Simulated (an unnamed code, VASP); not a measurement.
# Zr (Zirconium) in two plane-wave programs

Aim: how closely do two programs agree when they are given the same cell, functional and k mesh? The cell is a member of a volume series, scaled by 0.98 from a relaxed one, so a pressure remains.

Calculated with the unnamed code; plane waves, with VASP 6.6.1 beside it; single point at r2SCAN and band structure at r2SCAN, spin-orbit coupling.

## Step 1: The starting structure

Symmetry: P6_3/mmc, No. 194, hexagonal system. The conventional cell has a = 3.216 Å, b = 3.216 Å, c = 5.125 Å, α = 90.00°, β = 90.00°, γ = 120.00°. Nearest to Zr lie 12 Zr at 3.16 to 3.22 Å.

## Step 2: unnamed code: single point, r2SCAN

The unnamed code runs on its default PAW (the set named soft_2) files.

With cell and atoms fixed, the geometry can't cause a difference; cores, projectors, grids and the points listed under the comparison can.

input.yaml reads:

```yaml
crystal:
  lattice:
    - [3.2161620348, 0.0, 0.0]
    - [-1.6080810174, 2.7852780248, 0.0]
    - [0.0, 0.0, 5.1247950625]
  atoms:
    - { symbol: Zr, position: [0.3333333333, 0.6666666667, 0.25] }
    - { symbol: Zr, position: [0.6666666667, 0.3333333333, 0.75] }
hamiltonian:
  xc: r2scan
  pseudopotentials: { kind: paw }
kpoints:
  mp_grid: { grid: [9, 9, 5] }
scf:
  occupations: { method: methfessel_paxton, width: 0.2 }
  n_extra_bands: 4
output:
  forces: true
  stress: true
  eigenvalues: true
```

On the command line:

```sh
$ dft run input.yaml --threads 2 --pin off --max-ram 4608MiB --backend cpu --events-out ev --progress --plain --runs-dir out
```

Numbers of over 12 decimals in the logs are rounded to 6 here.

Output:

```text
scf.n_extra_bands = 4 over 12 filled bands (N_el = 24.0): the run solves 16 bands
Engine: dft, aarch64-unknown-linux-gnu
Pseudopotentials: kind: paw
Pseudopotential: Zr, paw, valence charge 12, recommended cutoff 500 eV (meta_gga), Zr.paw
Functional definition: r2SCAN
  parameter k0 = 0.174
  parameter k1 = 0.065
  parameter a1 = 4.9479
  exchange = r2scan_x(k0 = k0, k1 = k1, a1 = a1)
  correlation = r2scan_c
Crystal: 2 atoms, lattice volume = 45.907 Å³
Basis set: ecut = 500 eV, 1141 PW (Γ), exchange–correlation on 96×96×160 points (64 copies of the dense FFT grid, shifted against one another)
Bands: 16, of which v1, the nominal top of the filled ones, is band 12 counted from 1 (11 counted from 0)
Symmetry: 24 space group operations
Space group: P63/mmc (ITA 194), of the structure as read, at distance tolerance 3.6e-5 Å
k-points: 36 of 405
Non-local potential: Zr, projectors of the file, l = 0: 3, l = 1: 2, l = 2: 2, l = 3: 2
PAW form: soft (Blöchl's): semilocal exchange-correlation on the pseudo side does not see the compensation charge
PAW frozen core: Zr, regenerated for the run's functional (the file was generated under x = pbe(κ = 0.804, μ = 0.219515), c = pbe(β = 0.066725))
PAW one-centre angular grid: Zr, 590 points (default); XC on 160 Gauss nodes
Initial density: superposition of atomic densities (neutral atoms: chi_scale 0, normalization atom), corrected by the library's trained network
Initial wavefunctions: pseudopotential atomic-orbital guess
Functional: x = r2scan, c = r2scan; τ floored in thin density (d = 2e-4 eV/Å³)
SCF iter   1: F=—  HF=-8389.977097 eV  |F-HF|=—  |Δ(HF+E_count)|=         —  Δρ=7.29e-3  dr2=1.86e-2  dr2_τ=1.07e-2  ethr=1.77e-3  ⟨swp⟩=4.9  Hψ=2407  notcnv=0
preconditioner: auto → none  [metal: Δε(μ)=0.071 eV  Ē_g=3.444 eV  σ=0.200 eV  W_gap=0.29  n_scr=8 (ndim 8)  ℏωp=15.5 eV  f_vac=0.000  D(μ)=1.58/eV (n_scr^D=10)  sad-step TF]
SCF iter   2: F=—  HF=-8390.041710 eV  |F-HF|=—  |Δ(HF+E_count)|=   6.46e-2  S|Δr|=    0.00e0  Δρ=4.91e-3  dr2=8.18e-3  dr2_τ=4.34e-4  ethr=7.75e-5  ⟨swp⟩=2.0  Hψ=1293  notcnv=0
SCF iter   3: F=—  HF=-8390.043170 eV  |F-HF|=—  |Δ(HF+E_count)|=   1.46e-3  S|Δr|=    0.00e0  Δρ=5.22e-4  dr2=9.51e-5  dr2_τ=3.40e-5  ethr=3.41e-5  ⟨swp⟩=2.0  Hψ=924  notcnv=0
SCF iter   4: F=—  HF=-8390.043332 eV  |F-HF|=—  |Δ(HF+E_count)|=   1.61e-4  S|Δr|=    0.00e0  Δρ=1.48e-4  dr2=5.37e-6  dr2_τ=6.89e-7  ethr=3.96e-7  ⟨swp⟩=2.9  Hψ=1114  notcnv=0
SCF iter   5: F=—  HF=-8390.043343 eV  |F-HF|=—  |Δ(HF+E_count)|=   1.10e-5  S|Δr|=    0.00e0  Δρ=3.69e-5  dr2=2.61e-7  dr2_τ=2.33e-8  ethr=2.24e-8  ⟨swp⟩=2.0  Hψ=967  notcnv=0
SCF iter   6: F=-8390.043343 eV  HF=-8390.043343 eV  |F-HF|=1.11e-8  |Δ(HF+E_count)|=   3.65e-7  S|Δr|=    0.00e0  Δρ=8.21e-6  dr2=1.93e-8  dr2_τ=6.25e-10  ethr=4.17e-10  ⟨swp⟩=5.2  Hψ=2518  notcnv=0
SCF 1 converged in 6 iterations: F = -8390.043343 eV  dr2 = 1.93e-8
  greatest PAW one-centre occupation: 0.989 electrons in one spin orbital (limit 2), on the Zr atom at site 1 (counted from 0), in its partial waves of l = 0
SCF converged after 6 iterations
Stability not checked: this state was not tested for a lower state beside it, because cold or Methfessel-Paxton smearing, or corrected tetrahedra, fill the levels in a way that the test cannot read (fill_not_monotonic; see scf.lower_state_search)
Free energy (F): -8390.043343 eV
Harris-Foulkes:  -8390.043343 eV  (|F-HF|=1.11e-8)
Internal energy: -8390.046889 eV  (E = F + TS)
E sigma→0 (E₀):  -8390.044230 eV
Entropy (-TS):   0.003546 eV (1.773 meV/atom)
Fermi energy:    14.314445 eV
Step filling:    the computed levels leave a gap of 0.0300 eV = 0.1 smearing widths at the electron count; against every level under it full and every level over it empty, smearing changes F+E_penalty+E_count by +0.786 meV and its σ→0 estimate by -0.101 meV
--- Per-component energies (eV) ---
  E_band       = -206.750705
  E_kinetic    = 664.443021
  E_local      = -1235.956917  (includes V_loc(G=0)·N_el)
  E_nonlocal   = 160.090279
  E_hartree    = 381.612466
  E_xc         = -310.693825
  E_vxc        = -421.173785  (∫ρ·V_xc dr)
  E_paw        = -5942.144020  (= ΣΔE_a)
  E_vpaw       = -162.224192  (= ΣTr[D̂ρ^β])
  E_aug_tail   = 0.000018  (compensation charges beyond the density's cutoff)
  E_vtau       = 24.843828  (kinetic-family band-sum trace: ∫τ·v_τ [+ j·A + Jᵃ·Aᵃ] dr)
  E_ewald      = -2107.068429
  E_core_change = -0.329483  (= ΣΔE_core)
  E_smearing   = 0.003546  (= −TS)
  E_closure    = 0.000000  (closes the sum)
  Σ components = -8390.043343   (vs F -8390.043343, Δ=0.00e0)
--- Forces (eV/Å), atoms counted from 1 ---
  atom   1  Zr     0.00000000     0.00000000     0.00000000
  atom   2  Zr    -0.00000000    -0.00000000     0.00000000
  max |Σ_I F_I| component: 5.55e-17 eV/Å
--- Stress (GPa, compression-positive) ---
        2.172832      -0.000000       0.000000
       -0.000000       2.172832       0.000000
        0.000000       0.000000       2.479137
  P = ⅓ Tr σ = 2.2749 GPa (22.749 kbar)
--- Band table (eV; the first three rows and the last of 36) ---
  k-point 0: bands = [... 8 lower, 8.2639, 11.0444, 15.2600, 15.2600, 15.3816, 15.4192, 16.0196, 16.0196]
  k-point 1: bands = [... 8 lower, 8.6146, 11.0064, 14.8348, 15.1263, 15.1263, 15.1349, 15.7719, 15.7719]
  k-point 2: bands = [... 8 lower, 9.5359, 10.5590, 14.2471, 14.5302, 15.0869, 15.0869, 15.3393, 15.3393]
  k-point 35: bands = [... 8 lower, 12.6864, 12.8032, 12.8032, 13.0026, 14.2065, 14.2065, 16.3209, 16.9930]
```

The job ended after 1.6 s (2 threads of Arm Neoverse V2, shared host; peak memory 0.41 GiB; 3 s of CPU time).

In the SCF lines HF is the Harris–Foulkes energy and dr2 the Hartree energy of the density residual, in eV; the loop may stop once dr2 is under the threshold and the program's other checks hold. Hψ counts applications of the Hamiltonian.

The run ends at a pressure of 2.27 GPa.

## Step 3: VASP: single point, r2SCAN

The same cell, functional, mesh and smearing now go to VASP, with its own data sets and cutoff.

Lines of VASP's logs that name or quote its potential files are left out.

INCAR reads:

```
SYSTEM = Zr
PREC = Accurate
ENCUT = 400
EDIFF = 1E-06
NELM = 100
ISMEAR = 1
SIGMA = 0.2
LREAL = .FALSE.
ALGO = Normal
METAGGA = R2SCAN
LASPH = .TRUE.
NBANDS = 18
LORBIT = 11
LWAVE = .FALSE.
LCHARG = .FALSE.
KPAR = 2
ISIF = 2
```

POSCAR reads:

```
Zr
1.0
    3.2161620348      0.0000000000      0.0000000000
   -1.6080810174      2.7852780248      0.0000000000
    0.0000000000      0.0000000000      5.1247950625
Zr
2
Direct
    0.3333333333      0.6666666667      0.2500000000
    0.6666666667      0.3333333333      0.7500000000
```

KPOINTS reads:

```
Automatic mesh
0
Gamma
9 9 5
0 0 0
```

The projector-augmented-wave data sets are Zr_sv (PBE family, release 64).

On the command line:

```sh
$ mpirun -np 2 vasp_std
```

Output:

```text
[banner, memory and clock lines left out]
running    2 mpi-ranks, on    1 nodes
 distrk:  each k-point on    1 cores,    2 groups
 distr:  one band on    1 cores,    1 groups

 POSCAR found type information on POSCAR Zr
 POSCAR found :  1 types and       2 ions
|                                                                             |
|               ----> ADVICE to this user running VASP <----                  |
|                                                                             |
|     You enforced a specific xc type in the INCAR file but a different       |
|     [... a line on the potential file left out ...]
|     I HOPE YOU KNOW WHAT YOU ARE DOING!                                     |
|                                                                             |

 LDA part: xc-table for (None), standard interpolation
 POSCAR, INCAR and KPOINTS ok, starting setup
 FFT: planning ... GRIDC
 FFT: planning ... GRID_SOFT
 FFT: planning ... GRID
 WAVECAR not read
 entering main loop
       N       E                     dE             d eps       ncg     rms          rms(c)
DAV:   1     0.145350724157E+03    0.14535E+03   -0.12047E+04  1296   0.113E+03
DAV:   2    -0.420630694038E+02   -0.18741E+03   -0.18420E+03  1580   0.354E+02
DAV:   3    -0.584639780289E+02   -0.16401E+02   -0.16260E+02  2394   0.671E+01
DAV:   4    -0.589294533253E+02   -0.46548E+00   -0.46514E+00  1568   0.124E+01
DAV:   5    -0.589413732287E+02   -0.11920E-01   -0.11914E-01  1914   0.146E+00    0.184E+01
DAV:   6    -0.455490121397E+02    0.13392E+02   -0.13050E+01  1668   0.204E+01    0.443E+00
DAV:   7    -0.454734622226E+02    0.75550E-01   -0.30633E-01  1510   0.458E+00    0.142E+00
DAV:   8    -0.454887519909E+02   -0.15290E-01   -0.15199E-01  2140   0.291E+00    0.877E-01
DAV:   9    -0.455004774800E+02   -0.11725E-01   -0.27687E-02  1892   0.140E+00    0.654E-01
DAV:  10    -0.454984923371E+02    0.19851E-02   -0.75451E-03  1404   0.732E-01    0.558E-02
DAV:  11    -0.454984994776E+02   -0.71405E-05   -0.61387E-04  1972   0.171E-01    0.327E-02
DAV:  12    -0.454984989101E+02    0.56752E-06   -0.26887E-05  1598   0.447E-02    0.111E-02
DAV:  13    -0.454984998464E+02   -0.93633E-06   -0.81632E-07  1096   0.664E-03
   1 F= -.45498500E+02 E0= -.45499719E+02  d E =0.365725E-02
```

Hardware: 2 MPI ranks of AMD EPYC 7R43 (Zen 3), shared host.

Parts of OUTCAR (step 3):

```text
ion  position               nearest neighbor table
   1  0.333  0.667  0.250-   2 3.16   2 3.16   2 3.16   2 3.16   2 3.16   2 3.16
   2  0.667  0.333  0.750-   1 3.16   1 3.16   1 3.16   1 3.16   1 3.16   1 3.16

  LATTYP: Found a hexagonal cell.
 ALAT       =     3.2161620348
 C/A-ratio  =     1.5934505187

 Subroutine GETGRP returns: Found 24 space group operations
 (whereof 12 operations were pure point group operations)

The static configuration has the point symmetry D_3d.
 The point group associated with its full space group is D_6h.

 Found     36 irreducible k-points:

   k-points           NKPTS =     36   k-points in BZ     NKDIM =     36   number of bands    NBANDS=     18

   dimension x,y,z NGX =    24 NGY =   24 NGZ =   36
   dimension x,y,z NGXF=    48 NGYF=   48 NGZF=   72

   ENCUT  =  400.0 eV  29.40 Ry    5.42 a.u.   5.24  5.24  8.36*2*pi/ulx,y,z

   NELECT =      24.0000    total number of electrons

 k-points in reciprocal lattice and weights: Automatic mesh
   0.00000000  0.00000000  0.00000000       0.002
   0.11111111 -0.00000000  0.00000000       0.015
   0.22222222 -0.00000000  0.00000000       0.015
   0.33333333  0.00000000  0.00000000       0.015
   0.44444444 -0.00000000  0.00000000       0.015
   0.11111111  0.11111111  0.00000000       0.015
   0.22222222  0.11111111  0.00000000       0.030
   0.33333333  0.11111111  0.00000000       0.030
   0.44444444  0.11111111  0.00000000       0.015
[...]
0.33333333  0.22222222  0.40000000       0.059
   0.33333333  0.33333333  0.40000000       0.010

 average (electrostatic) potential at core
       1 -79.6303       2 -79.6303

 E-fermi :   9.2311

 k-point     1 :       0.0000    0.0000    0.0000
  band No.  band energies     occupation
    ...
      6     -18.1073      2.00000
      7     -18.0999      2.00000
      8     -18.0999      2.00000
      9       3.1680      2.00000
     10       5.9590      2.00000
     11      10.1801     -0.00000
     12      10.1801     -0.00000
     13      10.2855     -0.00000
     14      10.3407     -0.00000
     15      10.9403     -0.00000
    ...

 k-point     2 :       0.1111   -0.0000    0.0000
  band No.  band energies     occupation
    ...
      6     -18.1933      2.00000
      7     -18.1248      2.00000
      8     -18.1115      2.00000
      9       3.5309      2.00000
     10       6.2777      2.00000
     11       9.4892     -0.06969
     12       9.6515     -0.01135
     13      10.5182     -0.00000
     14      10.6066     -0.00000
     15      10.8781     -0.00000
    ...

 k-point     3 :       0.2222   -0.0000    0.0000
  band No.  band energies     occupation
    ...
      8     -18.1443      2.00000
      9       4.4934      2.00000
     10       6.9207      2.00000
     11       8.4789      2.00000
     12       8.7228      2.00192
     13      10.0939     -0.00000
     14      10.7228     -0.00000
     15      10.7507     -0.00000
     16      11.4895     -0.00000
     17      11.6658     -0.00000
    ...

  Total        0.5670580      0.5670580      0.6429749      0.0000000      0.0000000      0.0000000
  in kB       19.7904227     19.7904227     22.4399354      0.0000000      0.0000000      0.0000000
  external PRESSURE =      20.6735936 kB  Pullay stress =       0.0000000 kB

  energy-cutoff  :      400.00
  volume of cell :       45.91
      direct lattice vectors                 reciprocal lattice vectors
     3.216162035  0.000000000  0.000000000     0.310929608  0.179515293  0.000000000
    -1.608081017  2.785278025  0.000000000     0.000000000  0.359030585  0.000000000
     0.000000000  0.000000000  5.124795062     0.000000000  0.000000000  0.195129754

 POSITION                                       TOTAL-FORCE (eV/Angst)
 -----------------------------------------------------------------------------------
     -0.00000      1.85685      1.28120        -0.000000      0.000000      0.000000
      1.60808      0.92843      3.84360         0.000000     -0.000000      0.000000
 -----------------------------------------------------------------------------------
    total drift:                               -0.000000      0.000000     -0.000000

  FREE ENERGIE OF THE ION-ELECTRON SYSTEM (eV)
  ---------------------------------------------------
  free  energy   TOTEN  =       -45.4984998464 eV

  energy  without entropy=      -45.5021571003  energy(sigma->0) =      -45.49971893

 total charge
# of ion       s       p       d       tot
------------------------------------------
    1        2.229   5.969   1.597   9.795
    2        2.229   5.969   1.597   9.795
--------------------------------------------------
tot          4.458  11.938   3.194  19.590

[... 3 further parts left out ...]
```

The scan keeps the cell's shape and the fractional positions fixed.

## Step 4: Differences

Known differences besides the PAW data sets themselves: VASP keeps PBE cores, the unnamed code makes them for the functional; the cutoff is 500 eV in the unnamed code and 400 eV in VASP. Total energies have different zeros and are not compared.

Compared:

```
      quantity  unnamed  VASP  difference
pressure (GPa)    2.27  2.07       +0.21
```

The unnamed code's pressure holds a Pulay correction of 0.09 GPa; VASP's holds none.

## Step 5: unnamed code: band structure, r2SCAN, spin-orbit coupling

Levels along a path test the potential and the projectors away from the mesh points. The cell compared in this pair holds 46.84 Å³, against 45.91 Å³ for the pair before.

The cell comes out of the VASP series on this material, whose earlier steps may have relaxed, scaled or displaced it; both programs get it as it stands.

input.yaml reads:

```yaml
crystal:
  lattice:
    - [3.2378935186, 0.0, 0.0]
    - [-1.6189467593, 2.8040980418, 0.0]
    - [0.0, 0.0, 5.1594231066]
  atoms:
    - { symbol: Zr, position: [0.3333333333, 0.6666666667, 0.25] }
    - { symbol: Zr, position: [0.6666666667, 0.3333333333, 0.75] }
hamiltonian:
  xc: r2scan
  pseudopotentials: { kind: paw_fr }
magnetization:
  noncollinear: true
  spin_orbit: true
kpoints:
  mp_grid: { grid: [8, 8, 4] }
  band_path:
    path:
      - [0.0, 0.0, 0.0]
      - [0.13333, 0.0, 0.0]
      - [0.3, 0.0, 0.0]
      - [0.46667, 0.0, 0.0]
      - [0.46667, 0.06667, 0.0]
      - [0.41111, 0.17778, 0.0]
      - [0.35556, 0.28889, 0.0]
      - [0.28889, 0.28889, 0.0]
      - [0.17778, 0.17778, 0.0]
      - [0.06667, 0.06667, 0.0]
      - [0.0, 0.0, 0.03333]
      - [0.0, 0.0, 0.2]
      - [0.0, 0.0, 0.36667]
      - [0.0, 0.0, 0.5]
      - [0.16667, 0.0, 0.5]
      - [0.3, 0.0, 0.5]
      - [0.46667, 0.0, 0.5]
      - [0.46667, 0.06667, 0.5]
      - [0.41111, 0.17778, 0.5]
      - [0.35556, 0.28889, 0.5]
      - [0.28889, 0.28889, 0.5]
      - [0.17778, 0.17778, 0.5]
      - [0.06667, 0.06667, 0.5]
      - [0.5, 0.0, 0.46667]
      - [0.5, 0.0, 0.3]
      - [0.5, 0.0, 0.13333]
      - [0.33333, 0.33333, 0.0]
      - [0.33333, 0.33333, 0.16667]
      - [0.33333, 0.33333, 0.33333]
      - [0.33333, 0.33333, 0.5]
    npoints: 1
scf:
  occupations: { method: methfessel_paxton, width: 0.2 }
  n_extra_bands: 14
output:
  forces: true
  stress: true
  eigenvalues: true
```

On the command line:

```sh
$ dft run input.yaml --threads 2 --pin off --max-ram 4608MiB --backend cpu --events-out ev --progress --plain --runs-dir out
```

Output:

```text
[...]
non-collinear run that drives no moment, with spin-orbit: no starting moment large enough to seed its density (crystal.atoms[].spin), no starting occupations that ask for one, no magnetisation constraint and no magnetic field, so the semilocal B_xc is pinned to zero
Crystal: 2 atoms, lattice volume = 46.844 Å³
[...]
k-point 1: bands = [... 20 lower, 14.2450, 14.2450, 14.6578, 14.6578, 14.7235, 14.7235, 14.8078, 14.8078, ... 10 higher]
  k-point 2: bands = [... 20 lower, 13.9696, 13.9696, 13.9696, 13.9696, 14.8086, 14.8086, 14.8086, 14.8086, ... 10 higher]
  k-point 29: bands = [... 20 lower, 13.0620, 13.0620, 13.0983, 13.0983, 13.7796, 13.7796, 13.8228, 13.8228, ... 10 higher]
[key lines of the parts left out:]
SCF converged after 6 iterations
Magnetization: |M| = 0.0000 μB,  M = (+0.0000, +0.0000, +0.0000) μB
Free energy (F): -8380.016400 eV
Fermi energy:    14.045953 eV
P = ⅓ Tr σ = 0.3863 GPa (3.863 kbar)
```

It took 13 s on 2 threads; peak memory 0.56 GiB.

[end of part 1 of 2]

[Lines on the potential files, build, host, timing and source positions are cut from VASP's logs without a mark.]

[Logs are printed without paths, hosts, clocks, repeated set-up lines and the standing remarks that a program may print on its own settings, such as how far it seeks lower states.]

[Hosts, paths, dates, database ids (printed as entryN), source tags and the programs' standing remarks are cut or masked in the printed files.]
